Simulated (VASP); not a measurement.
# YbAg (Pm-3m) in VASP: single point with LDA

Aim: the single point of YbAg with LDA.

Everything below comes from runs of VASP 6.6.1. Logs are shortened: lines on timing, memory, paths and dates and some standing lists are left out, and cuts for length are marked.

## Step 1: Starting point

Symmetry: Pm-3m, No. 221, cubic system. The conventional cell has a = 3.666 Å, b = 3.666 Å, c = 3.666 Å, α = 90.00°, β = 90.00°, γ = 90.00°. Ag (site symmetry m-3m) has 8 Yb at 3.18 Å as nearest neighbours. Yb (site symmetry m-3m) is surrounded by 8 Ag at 3.18 Å.

## Step 2: Single point, LDA

The input, INCAR:

```
SYSTEM = YbAg
PREC     = Accurate       ! precision mode
ENCUT    = 520            ! plane-wave cutoff, eV
EDIFF    = 1E-6           ! SCF threshold, eV
ISMEAR   = -1             ! smearing method
SIGMA    = 0.1276         ! smearing width, eV
LREAL    = .FALSE.        ! projectors in reciprocal space
LASPH    = .TRUE.         ! aspherical terms in the spheres
NELM     = 60             ! most SCF steps
ALGO     = Normal         ! electronic algorithm
ISIF     = 2              ! what is computed and relaxed
LWAVE    = .FALSE.        ! write WAVECAR
LCHARG   = .FALSE.        ! write CHGCAR
GGA      = CA             ! functional
NBANDS   = 24             ! bands
```

The input, KPOINTS:

```
regular mesh
0
G
  7 7 7
  0 0 0
```

The input, POSCAR:

```
YbAg
1.0
    3.6664310000      0.0000000000      0.0000000000
    0.0000000000      3.6664310000      0.0000000000
    0.0000000000      0.0000000000      3.6664310000
Ag Yb
1 1
Direct
    0.0000000000      0.0000000000      0.0000000000
    0.5000000000      0.5000000000      0.5000000000
```

Potentials or basis: VASP PAW PBE potentials, release 64 (Ag, Yb).

Started as:

```sh
$ cat potpaw_PBE.64/Ag/POTCAR potpaw_PBE.64/Yb/POTCAR > POTCAR
$ mpirun -np 1 vasp_std > vasp.out
```

OUTCAR:

```text
SYSTEM = YbAg
   PREC = Accurate
   ENCUT = 520
   EDIFF = 1E-6
   ISMEAR = -1
   LREAL = .FALSE.
   LASPH = .TRUE.
   NELM = 60
   ISIF = 2
   GGA = CA

 ion  position               nearest neighbor table
   1  0.000  0.000  0.000-   2 3.18   2 3.18   2 3.18   2 3.18   2 3.18   2 3.18   2 3.18   2 3.18

   2  0.500  0.500  0.500-   1 3.18   1 3.18   1 3.18   1 3.18   1 3.18   1 3.18   1 3.18   1 3.18

  LATTYP: Found a simple cubic cell.
 ALAT       =     3.6664310000

  Lattice vectors:

 A1 = (   3.6664310000,   0.0000000000,   0.0000000000)
 A2 = (   0.0000000000,   3.6664310000,   0.0000000000)
 A3 = (   0.0000000000,   0.0000000000,   3.6664310000)

Analysis of symmetry for initial positions (statically):
=====================================================================
 Subroutine PRICEL returns:
 Original cell was already a primitive cell.

 Routine SETGRP: Setting up the symmetry group for a
 simple cubic supercell.

 Subroutine GETGRP returns: Found 48 space group operations
 (whereof 48 operations were pure point group operations)
 out of a pool of 48 trial point group operations.

The static configuration has the point symmetry O_h .

Analysis of symmetry for dynamics (positions and initial velocities):
=====================================================================
 Subroutine PRICEL returns:
 Original cell was already a primitive cell.

 Routine SETGRP: Setting up the symmetry group for a
 simple cubic supercell.

 Subroutine GETGRP returns: Found 48 space group operations
 (whereof 48 operations were pure point group operations)
 out of a pool of 48 trial point group operations.

The dynamic configuration has the point symmetry O_h .

 Subroutine INISYM returns: Found 48 space group operations
 (whereof 48 operations are pure point group operations),
 and found     1 'primitive' translations

----------------------------------------------------------------------------------------

                                     Primitive cell

  volume of cell :      49.2868

  direct lattice vectors                    reciprocal lattice vectors
     3.666431000  0.000000000  0.000000000     0.272744803  0.000000000  0.000000000
     0.000000000  3.666431000  0.000000000     0.000000000  0.272744803  0.000000000
     0.000000000  0.000000000  3.666431000     0.000000000  0.000000000  0.272744803

  length of vectors
     3.666431000  3.666431000  3.666431000     0.272744803  0.272744803  0.272744803

  position of ions in fractional coordinates (direct lattice)
     0.000000000  0.000000000  0.000000000
     0.500000000  0.500000000  0.500000000

  ion indices of the primitive-cell ions
   primitive index   ion index
                 1           1
                 2           2

----------------------------------------------------------------------------------------

 KPOINTS: regular mesh

Automatic generation of k-mesh.
 Grid dimensions read from file:
 generate k-points for:    7    7    7

 Generating k-lattice:

  Cartesian coordinates                     Fractional coordinates (reciprocal lattice)
     0.038963543  0.000000000  0.000000000     0.142857143  0.000000000  0.000000000
     0.000000000  0.038963543  0.000000000     0.000000000  0.142857143  0.000000000
     0.000000000  0.000000000  0.038963543     0.000000000  0.000000000  0.142857143

  Length of vectors
     0.038963543  0.038963543  0.038963543

  Shift w.r.t. Gamma in fractional coordinates (k-lattice)
     0.000000000  0.000000000  0.000000000

 Subroutine IBZKPT returns following result:
 ===========================================

 Found     20 irreducible k-points:

 Following reciprocal coordinates:
            Coordinates               Weight
  0.000000  0.000000  0.000000      1.000000
  0.142857  0.000000  0.000000      6.000000
  0.285714  0.000000  0.000000      6.000000
  0.428571  0.000000  0.000000      6.000000
  0.142857  0.142857  0.000000     12.000000
  0.285714  0.142857  0.000000     24.000000
[... 12 lines left out ...]
  0.428571  0.428571  0.285714     24.000000
  0.428571  0.428571  0.428571      8.000000
   k-points           NKPTS =     20   k-points in BZ     NKDIM =     20   number of bands    NBANDS=     24
   number of dos      NEDOS =    301   number of ions     NIONS =      2
   total plane-waves  NPLWV =  21952
   dimension x,y,z NGX =    28 NGY =   28 NGZ =   28
   dimension x,y,z NGXF=    56 NGYF=   56 NGZF=   56
   ions per type =               1   1
   NGX,Y,Z   is equivalent  to a cutoff of  12.70, 12.70, 12.70 a.u.
   NGXF,Y,Z  is equivalent  to a cutoff of  25.39, 25.39, 25.39 a.u.
 SYSTEM =  YbAg
   PREC   = accura    normal or accurate (medium, high low for compatibility)
   ISTART =      0    job   : 0-new  1-cont  2-samecut
   ICHARG =      2    charge: 1-file 2-atom 10-const
   ISPIN  =      1    spin polarized calculation?
   LNONCOLLINEAR =      F non collinear calculations
   LSORBIT =      F    spin-orbit coupling
   LASPH  =      T    aspherical Exc in radial PAW
   ENCUT  =  520.0 eV  38.22 Ry    6.18 a.u.   6.82  6.82  6.82*2*pi/ulx,y,z
   NELM   =     60;   NELMIN=  2; NELMDL= -5     # of ELM steps
   EDIFF  = 0.1E-05   stopping-criterion for ELM
   LREAL  =      F    real-space projection
   EDIFFG = 0.1E-04   stopping-criterion for IOM
   NSW    =      0    number of steps for IOM
   IBRION =     -1    ionic relax: 0-MD 1-quasi-New 2-CG
   NFREE  =      0    steps in history (QN), initial steepest desc. (CG)
   ISIF   =      2    stress and relaxation
   ISYM   =      2    0-nonsym 1-usesym 2-fastsym
   POTIM  = 0.5000    time-step for ionic-motion
   TEBEG  =    0.0;   TEEND  =   0.0 temperature during run
   PSTRESS=    0.0 pullay stress
   NELECT =      35.0000    total number of electrons
   NUPDOWN=      -1.0000    fix difference up-down
   EMIN   =  10.00;   EMAX   =-10.00  energy-range for DOS
   EFERMI =   0.00;   METHOD = LEGACY
   ISMEAR =    -1;   SIGMA  =   0.13  broadening in eV -4-tet -1-fermi 0-gaus
   EFERMI_NEDOS =   21; number of points for ismear=-14 and -15
   IALGO  =     38    algorithm
   IMIX   =      4    mixing-type and parameters
     AMIX     =   0.40;   BMIX     =  1.00
     AMIX_MAG =   1.60;   BMIX_MAG =  1.00
  volume/ion in A,a.u.               =      24.64       166.30
  Fermi-wavevector in a.u.,A,eV,Ry     =   1.460564  2.760066 29.024600  2.133248
  Thomas-Fermi vector in A             =   2.576999
   LORBIT       =      0    0 simple, 1 ext, 2 COOP (PROOUT), +10 PAW based schemes
   GGA     = CA    functional components
   LHFCALC =     F    Hartree Fock is set to
   AEXX    =    0.0000 exact exchange contribution
   IVDW    =     0    specifies the selected vdW correction
   LEPSILON=     F    determine dielectric tensor
   LRPA    =     F    only Hartree local field effects (RPA)
 non-spin polarized calculation
  energy-cutoff  :      520.00
  volume of cell :       49.29
 maximum number of plane-waves:      1357
 NGX is ok and might be reduce to    28
   NGX = 13   NGY = 13   NGZ = 13

 number of electron      34.9999998 magnetization

 Free energy of the ion-electron system (eV)
  ---------------------------------------------------
  ext. energy  EPLUGINS =         0.00000000
  ---------------------------------------------------
  free energy    TOTEN  =        -8.64047460 eV

  energy without entropy =       -8.45783828  energy(sigma->0) =       -8.54915644

 E-fermi :   3.8705     XC(G=0): -11.1048

 val. band max:        3.8625102797   @ k =   0.4286   0.4286   0.2857
 cond. band min:       4.0067686464   @ k =   0.4286   0.4286   0.0000
 fundamental gap:      0.1442583667
 Fermi energy:         3.8704785688

 k-point     1 :       0.0000    0.0000    0.0000
  band No.  band energies     occupation
      1     -47.5891      2.00000
      2     -19.9988      2.00000
      3     -19.9988      2.00000
      4     -19.9988      2.00000
      5      -2.4928      2.00000
      6      -1.3779      2.00000
[... 16 lines left out ...]
     23       9.7549      0.00000
     24       9.7549      0.00000

 k-point     2 :       0.1429    0.0000    0.0000
  band No.  band energies     occupation
      1     -47.5879      2.00000
      2     -20.0408      2.00000
      3     -19.9957      2.00000
      4     -19.9957      2.00000
      5      -2.1876      2.00000
      6      -1.3419      2.00000
[... 16 lines left out ...]
     23       9.6575      0.00000
     24      11.4129      0.00000

 k-point     3 :       0.2857    0.0000    0.0000
  band No.  band energies     occupation
      1     -47.5850      2.00000
      2     -20.1337      2.00000
      3     -19.9888      2.00000
      4     -19.9888      2.00000
      5      -1.4137      2.00000
      6      -1.2585      2.00000
[... 16 lines left out ...]
     23       9.5612      0.00000
     24      13.2419      0.00000

 k-point     4 :       0.4286    0.0000    0.0000
  band No.  band energies     occupation
      1     -47.5827      2.00000
      2     -20.2067      2.00000
      3     -19.9833      2.00000
      4     -19.9833      2.00000
      5      -1.1892      2.00000
      6      -1.0387      2.00000
[... 16 lines left out ...]
     23      10.2343      0.00000
     24      14.0676      0.00000

 k-point     5 :       0.1429    0.1429    0.0000
  band No.  band energies     occupation
      1     -47.5866      2.00000
      2     -20.0399      2.00000
      3     -20.0343      2.00000
      4     -19.9925      2.00000
      5      -1.9114      2.00000
      6      -1.2799      2.00000
[... 16 lines left out ...]
     23       9.8916      0.00000
     24      10.8196      0.00000

 k-point     6 :       0.2857    0.1429    0.0000
  band No.  band energies     occupation
      1     -47.5837      2.00000
      2     -20.1288      2.00000
      3     -20.0287      2.00000
      4     -19.9853      2.00000
      5      -1.3317      2.00000
      6      -1.1806      2.00000
[... 16 lines left out ...]
     23       9.6337      0.00000
     24      11.8882      0.00000
[... 271 lines left out ...]
 k-point    17 :       0.2857    0.2857    0.2857
  band No.  band energies     occupation
      1     -47.5769      2.00000
      2     -20.1072      2.00000
      3     -20.1016      2.00000
      4     -20.1016      2.00000
      5      -1.1607      2.00000
      6      -0.9622      2.00000
[... 16 lines left out ...]
     23      11.0267      0.00000
     24      12.6343      0.00000

 k-point    18 :       0.4286    0.2857    0.2857
  band No.  band energies     occupation
      1     -47.5746      2.00000
      2     -20.1720      2.00000
      3     -20.0962      2.00000
      4     -20.0951      2.00000
      5      -1.2288      2.00000
      6      -1.0085      2.00000
[... 16 lines left out ...]
     23      10.1896      0.00000
     24      11.2482      0.00000

 k-point    19 :       0.4286    0.4286    0.2857
  band No.  band energies     occupation
      1     -47.5724      2.00000
      2     -20.1639      2.00000
      3     -20.1631      2.00000
      4     -20.0887      2.00000
      5      -1.2363      2.00000
      6      -1.0379      2.00000
[... 16 lines left out ...]
     23       9.1041      0.00000
     24      11.3973      0.00000

 k-point    20 :       0.4286    0.4286    0.4286
  band No.  band energies     occupation
      1     -47.5702      2.00000
      2     -20.1567      2.00000
      3     -20.1563      2.00000
      4     -20.1563      2.00000
      5      -1.1315      2.00000
      6      -1.0734      2.00000
[... 16 lines left out ...]
     23       9.1860      0.00000
     24      11.7955      0.00000

------------------------ aborting loop because EDIFF is reached ----------------------------------------

  FORCE on cell =-STRESS in cart. coord.  units (eV):
  Direction    XX          YY          ZZ          XY          YZ          ZX
  --------------------------------------------------------------------------------------
  -------------------------------------------------------------------------------------
  Total       -1.9409583     -1.9409583     -1.9409583      0.0000000     -0.0000000      0.0000000
  in kB      -63.0951868    -63.0951868    -63.0951868      0.0000000     -0.0000000      0.0000000
  external PRESSURE =     -63.0951868 kB  Pullay stress =       0.0000000 kB

 VOLUME and BASIS-vectors are now :
 -----------------------------------------------------------------------------
  energy-cutoff  :      520.00
  volume of cell :       49.29
      direct lattice vectors                 reciprocal lattice vectors
     3.666431000  0.000000000  0.000000000     0.272744803  0.000000000  0.000000000
     0.000000000  3.666431000  0.000000000     0.000000000  0.272744803  0.000000000
     0.000000000  0.000000000  3.666431000     0.000000000  0.000000000  0.272744803

 POSITION                                       TOTAL-FORCE (eV/Angst)
 -----------------------------------------------------------------------------------
      0.00000      0.00000      0.00000         0.000000      0.000000      0.000000
      1.83322      1.83322      1.83322         0.000000      0.000000      0.000000
 -----------------------------------------------------------------------------------
    total drift:                                0.000000      0.000000      0.000000

  FREE ENERGIE OF THE ION-ELECTRON SYSTEM (eV)
  ---------------------------------------------------
  free  energy   TOTEN  =        -8.6404745954 eV

  energy  without entropy=       -8.4578382772  energy(sigma->0) =       -8.54915644
```

It took 37 s on 1 thread of AMD EPYC 7R43 (Zen 3), shared host; peak memory 0.12 GiB.

Results:

```yaml
Free_energy: -8.6405 eV
Pressure: -6.3 GPa
Band_gap_on_the_k_mesh: none (metal or under the smearing width)
```

Levels at points of the mesh, in eV from the Fermi level:
```csv
k point,band 14,band 15,band 16,band 17,band 18,band 19,band 20,band 21
"(0.00, 0.00, 0.00)",-0.58,-0.58,-0.58,-0.54,1.65,1.65,5.83,5.83
```

Caveat: the PAW data sets were made with another functional, which shifts forces and pressure a little; without U or exact exchange the f levels are misplaced, which can shift volumes.
